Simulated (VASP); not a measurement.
# LiGa (Fd-3m) in VASP: notebook

The runs below take LiGa through single point, relaxation of cell and atoms, with PBE+D3(BJ).

Program: VASP 6.6.1. These are calculated values, not measurements. Logs are shortened: lines on timing, memory, paths and dates and some standing lists are left out, and cuts for length are marked.

## (1) The crystal as given

Symmetry: Fd-3m, No. 227, cubic system. Conventional cell: a = 6.101 Å, b = 6.101 Å, c = 6.101 Å, α = 90.00°, β = 90.00°, γ = 90.00°. Li (site symmetry -43m) is surrounded by 4 Ga at 2.64 Å and 4 Li at 2.64 Å. Ga (site symmetry -43m) is surrounded by 4 Ga at 2.64 Å and 4 Li at 2.64 Å.

The cell comes from a database or a generator and needn't be the stable form of this composition.

## (2) Single point, PBE+D3(BJ)

INCAR reads:

```
SYSTEM = LiGa
PREC     = Accurate       ! precision mode
ENCUT    = 520            ! plane-wave cutoff, eV
EDIFF    = 1E-7           ! SCF threshold, eV
ISMEAR   = 0              ! smearing method
SIGMA    = 0.1            ! smearing width, eV
LREAL    = .False.        ! projectors in reciprocal space
LASPH    = .True.         ! aspherical terms in the spheres
NELM     = 100            ! most SCF steps
ALGO     = Fast           ! electronic algorithm
ISIF     = 2              ! what is computed and relaxed
LWAVE    = .False.        ! write WAVECAR
LCHARG   = .False.        ! write CHGCAR
GGA      = PE             ! functional
IVDW     = 12             ! dispersion correction
NBANDS   = 24             ! bands
```

KPOINTS reads:

```
Automatic mesh
0
Gamma
  14 14 14
  0 0 0
```

POSCAR reads:

```
LiGa
1.0
    0.0000000000      3.0507320159      3.0507320159
    3.0507320159      0.0000000000      3.0507320159
    3.0507320159      3.0507320159      0.0000000000
Li Ga
2 2
Direct
    0.0000000000      0.0000000000      0.0000000000
    0.2500000000      0.2500000000      0.2500000000
    0.5000000000      0.5000000000      0.5000000000
    0.7500000000      0.7500000000      0.7500000000
```

Potentials or basis: VASP PAW PBE potentials, release 64 (Li_sv, Ga_d).

Command:

```bash
> cat potpaw_PBE.64/Li_sv/POTCAR potpaw_PBE.64/Ga_d/POTCAR > POTCAR
> mpirun -np 1 vasp_std > vasp.out
```

OUTCAR:

```text
SYSTEM = LiGa
   PREC = Accurate
   ENCUT = 520
   EDIFF = 1E-7
   ISMEAR = 0
   LREAL = .False.
   LASPH = .True.
   NELM = 100
   ISIF = 2
   GGA = PE
   IVDW = 12
 IVDW          = 12

 ion  position               nearest neighbor table
   1  0.000  0.000  0.000-   4 2.64   4 2.64   4 2.64   4 2.64
   2  0.250  0.250  0.250-   3 2.64   3 2.64   3 2.64   3 2.64
   3  0.500  0.500  0.500-   2 2.64   2 2.64   2 2.64   2 2.64   4 2.64   4 2.64   4 2.64   4 2.64

   4  0.750  0.750  0.750-   3 2.64   3 2.64   3 2.64   1 2.64   3 2.64   1 2.64   1 2.64   1 2.64

  LATTYP: Found a face centered cubic cell.
 ALAT       =     6.1014640318

  Lattice vectors:

 A1 = (   0.0000000000,   3.0507320159,   3.0507320159)
 A2 = (   3.0507320159,   0.0000000000,   3.0507320159)
 A3 = (   3.0507320159,   3.0507320159,   0.0000000000)

Analysis of symmetry for initial positions (statically):
=====================================================================
 Subroutine PRICEL returns:
 Original cell was already a primitive cell.

 Routine SETGRP: Setting up the symmetry group for a
 face centered cubic supercell.

 Subroutine GETGRP returns: Found 48 space group operations
 (whereof 24 operations were pure point group operations)
 out of a pool of 48 trial point group operations.

The static configuration has the point symmetry T_d .
 The point group associated with its full space group is O_h .

Analysis of symmetry for dynamics (positions and initial velocities):
=====================================================================
 Subroutine PRICEL returns:
 Original cell was already a primitive cell.

 Routine SETGRP: Setting up the symmetry group for a
 face centered cubic supercell.

 Subroutine GETGRP returns: Found 48 space group operations
 (whereof 24 operations were pure point group operations)
 out of a pool of 48 trial point group operations.

The dynamic configuration has the point symmetry T_d .
 The point group associated with its full space group is O_h .

 Subroutine INISYM returns: Found 48 space group operations
 (whereof 24 operations are pure point group operations),
 and found     1 'primitive' translations

----------------------------------------------------------------------------------------

                                     Primitive cell

  volume of cell :      56.7861

  direct lattice vectors                    reciprocal lattice vectors
     0.000000000  3.050732016  3.050732016    -0.163895091  0.163895091  0.163895091
     3.050732016  0.000000000  3.050732016     0.163895091 -0.163895091  0.163895091
     3.050732016  3.050732016  0.000000000     0.163895091  0.163895091 -0.163895091

  length of vectors
     4.314386592  4.314386592  4.314386592     0.283874624  0.283874624  0.283874624

  position of ions in fractional coordinates (direct lattice)
     0.000000000  0.000000000  0.000000000
     0.250000000  0.250000000  0.250000000
     0.500000000  0.500000000  0.500000000
     0.750000000  0.750000000  0.750000000

  ion indices of the primitive-cell ions
   primitive index   ion index
                 1           1
                 2           2
                 3           3
                 4           4

----------------------------------------------------------------------------------------

 KPOINTS: Automatic mesh

Automatic generation of k-mesh.
 Grid dimensions read from file:
 generate k-points for:   14   14   14

 Generating k-lattice:

  Cartesian coordinates                     Fractional coordinates (reciprocal lattice)
    -0.011706792  0.011706792  0.011706792     0.071428571  0.000000000  0.000000000
     0.011706792 -0.011706792  0.011706792     0.000000000  0.071428571  0.000000000
     0.011706792  0.011706792 -0.011706792     0.000000000  0.000000000  0.071428571

  Length of vectors
     0.020276759  0.020276759  0.020276759

  Shift w.r.t. Gamma in fractional coordinates (k-lattice)
     0.000000000  0.000000000  0.000000000

 Subroutine IBZKPT returns following result:
 ===========================================

 Found    104 irreducible k-points:

 Following reciprocal coordinates:
            Coordinates               Weight
  0.000000  0.000000  0.000000      1.000000
  0.071429  0.000000  0.000000      8.000000
  0.142857  0.000000  0.000000      8.000000
  0.214286  0.000000  0.000000      8.000000
  0.285714  0.000000  0.000000      8.000000
  0.357143  0.000000  0.000000      8.000000
[... 16 lines left out ...]
  0.214286  0.142857  0.000000     24.000000
  0.285714  0.142857  0.000000     24.000000
 [... further k-points ...]
   k-points           NKPTS =    104   k-points in BZ     NKDIM =    104   number of bands    NBANDS=     24
   number of dos      NEDOS =    301   number of ions     NIONS =      4
   total plane-waves  NPLWV =  32768
   dimension x,y,z NGX =    32 NGY =   32 NGZ =   32
   dimension x,y,z NGXF=    64 NGYF=   64 NGZF=   64
   ions per type =               2   2
   NGX,Y,Z   is equivalent  to a cutoff of  12.33, 12.33, 12.33 a.u.
   NGXF,Y,Z  is equivalent  to a cutoff of  24.66, 24.66, 24.66 a.u.
 SYSTEM =  LiGa
   PREC   = accura    normal or accurate (medium, high low for compatibility)
   ISTART =      0    job   : 0-new  1-cont  2-samecut
   ICHARG =      2    charge: 1-file 2-atom 10-const
   ISPIN  =      1    spin polarized calculation?
   LNONCOLLINEAR =      F non collinear calculations
   LSORBIT =      F    spin-orbit coupling
   LASPH  =      T    aspherical Exc in radial PAW
   ENCUT  =  520.0 eV  38.22 Ry    6.18 a.u.   8.02  8.02  8.02*2*pi/ulx,y,z
   NELM   =    100;   NELMIN=  2; NELMDL= -5     # of ELM steps
   EDIFF  = 0.1E-06   stopping-criterion for ELM
   LREAL  =      F    real-space projection
   EDIFFG = 0.1E-05   stopping-criterion for IOM
   NSW    =      0    number of steps for IOM
   IBRION =     -1    ionic relax: 0-MD 1-quasi-New 2-CG
   NFREE  =      0    steps in history (QN), initial steepest desc. (CG)
   ISIF   =      2    stress and relaxation
   ISYM   =      2    0-nonsym 1-usesym 2-fastsym
   POTIM  = 0.5000    time-step for ionic-motion
   TEBEG  =    0.0;   TEEND  =   0.0 temperature during run
   PSTRESS=    0.0 pullay stress
   NELECT =      32.0000    total number of electrons
   NUPDOWN=      -1.0000    fix difference up-down
   EMIN   =  10.00;   EMAX   =-10.00  energy-range for DOS
   EFERMI =   0.00;   METHOD = LEGACY
   ISMEAR =     0;   SIGMA  =   0.10  broadening in eV -4-tet -1-fermi 0-gaus
   EFERMI_NEDOS =   21; number of points for ismear=-14 and -15
   IALGO  =     68    algorithm
   IMIX   =      4    mixing-type and parameters
     AMIX     =   0.40;   BMIX     =  1.00
     AMIX_MAG =   1.60;   BMIX_MAG =  1.00
  volume/ion in A,a.u.               =      14.20        95.80
  Fermi-wavevector in a.u.,A,eV,Ry     =   1.352210  2.555306 24.877865  1.828472
  Thomas-Fermi vector in A             =   2.479568
   LORBIT       =      0    0 simple, 1 ext, 2 COOP (PROOUT), +10 PAW based schemes
   GGA     = PE    functional components
   LHFCALC =     F    Hartree Fock is set to
   AEXX    =    0.0000 exact exchange contribution
   IVDW    =    12    specifies the selected vdW correction
   LEPSILON=     F    determine dielectric tensor
   LRPA    =     F    only Hartree local field effects (RPA)
 non-spin polarized calculation
 RMM-DIIS sequential band-by-band and
 Gauss-broadening in eV      SIGMA  =   0.10
  energy-cutoff  :      520.00
  volume of cell :       56.79
 maximum number of plane-waves:      1550
   NGX = 17   NGY = 17   NGZ = 17

 number of electron      31.9999950 magnetization

 Free energy of the ion-electron system (eV)
  ---------------------------------------------------
  ext. energy  EPLUGINS =         0.00000000
  ---------------------------------------------------
  free energy    TOTEN  =       -10.89259478 eV

  energy without entropy =      -10.88935530  energy(sigma->0) =      -10.89097504

 E-fermi :   5.9011     XC(G=0): -10.3130

 val. band max:        5.8944601082   @ k =  -0.4286   0.4286   0.0000
 cond. band min:       5.9069448359   @ k =   0.5000   0.0000   0.0000
 fundamental gap:      0.0124847277
 Fermi energy:         5.9010684803

 k-point     1 :       0.0000    0.0000    0.0000
  band No.  band energies     occupation
      1     -41.5484      2.00000
      2     -41.4886      2.00000
      3      -9.8531      2.00000
      4      -9.8531      2.00000
      5      -9.8531      2.00000
      6      -9.8290      2.00000
[... 16 lines left out ...]
     23      10.0936      0.00000
     24      11.4134      0.00000

 k-point     2 :       0.0714    0.0000    0.0000
  band No.  band energies     occupation
      1     -41.5479      2.00000
      2     -41.4892      2.00000
      3      -9.8595      2.00000
      4      -9.8595      2.00000
      5      -9.8522      2.00000
      6      -9.8208      2.00000
[... 16 lines left out ...]
     23      10.1918      0.00000
     24      11.5638      0.00000

 k-point     3 :       0.1429    0.0000    0.0000
  band No.  band energies     occupation
      1     -41.5463      2.00000
      2     -41.4909      2.00000
      3      -9.8689      2.00000
      4      -9.8689      2.00000
      5      -9.8497      2.00000
      6      -9.8071      2.00000
[... 16 lines left out ...]
     23      10.4064      0.00000
     24      12.1123      0.00000
[... 514 lines left out ...]
 k-point    23 :       0.2143    0.1429    0.0000
  band No.  band energies     occupation
      1     -41.5435      2.00000
      2     -41.4936      2.00000
      3      -9.8825      2.00000
      4      -9.8638      2.00000
      5      -9.8586      2.00000
      6      -9.8033      2.00000
[... 16 lines left out ...]
     23      11.1065      0.00000
     24      12.7284      0.00000

 k-point    24 :       0.2857    0.1429    0.0000
  band No.  band energies     occupation
      1     -41.5407      2.00000
      2     -41.4963      2.00000
      3      -9.8893      2.00000
      4      -9.8687      2.00000
      5      -9.8526      2.00000
      6      -9.7925      2.00000
[... 16 lines left out ...]
     23      11.7232      0.00000
     24      13.9064      0.00000

 [... further k-points ...]

------------------------ aborting loop because EDIFF is reached ----------------------------------------

 Edisp (eV)   -1.25033

 E8    (eV) :    -0.5578

  FORCE on cell =-STRESS in cart. coord.  units (eV):
  Direction    XX          YY          ZZ          XY          YZ          ZX
  --------------------------------------------------------------------------------------
  -------------------------------------------------------------------------------------
  Total       0.01469     0.01469     0.01469     0.00000     0.00000     0.00000
  in kB       0.41452     0.41452     0.41452     0.00000     0.00000     0.00000
  external pressure =        0.41 kB  Pullay stress =        0.00 kB

 VOLUME and BASIS-vectors are now :
 -----------------------------------------------------------------------------
  energy-cutoff  :      520.00
  volume of cell :       56.79
      direct lattice vectors                 reciprocal lattice vectors
     0.000000000  3.050732016  3.050732016    -0.163895091  0.163895091  0.163895091
     3.050732016  0.000000000  3.050732016     0.163895091 -0.163895091  0.163895091
     3.050732016  3.050732016  0.000000000     0.163895091  0.163895091 -0.163895091

 POSITION                                       TOTAL-FORCE (eV/Angst)
 -----------------------------------------------------------------------------------
      0.00000      0.00000      0.00000         0.000000      0.000000      0.000000
      1.52537      1.52537      1.52537        -0.000000      0.000000     -0.000000
      3.05073      3.05073      3.05073         0.000000      0.000000      0.000000
      4.57610      4.57610      4.57610        -0.000000     -0.000000      0.000000
 -----------------------------------------------------------------------------------
    total drift:                               -0.000000     -0.000000      0.000000

  FREE ENERGIE OF THE ION-ELECTRON SYSTEM (eV)
  ---------------------------------------------------
  free  energy   TOTEN  =       -12.1429293487 eV

  energy  without entropy=      -12.1396898613  energy(sigma->0) =      -12.14130961
```

Wall time 3 min (1 thread of Intel Xeon Platinum 8375C at 2.90GHz (Ice Lake), shared host); peak memory 0.26 GiB.

Results:

| Item | Value |
| --- | --- |
| Free energy | -12.1429 eV |
| Band gap on the k mesh | none (metal or under the smearing width) |
| Dispersion energy per atom | -0.313 eV |

Caveat: the cutoff is under 1.25 times the usual one of these potentials, so pressure, stress and relaxed cells hold a basis-set (Pulay) error; pairwise dispersion overbinds metals, which lowers pressure and volume.

(Part 1 of 2 ends here.)
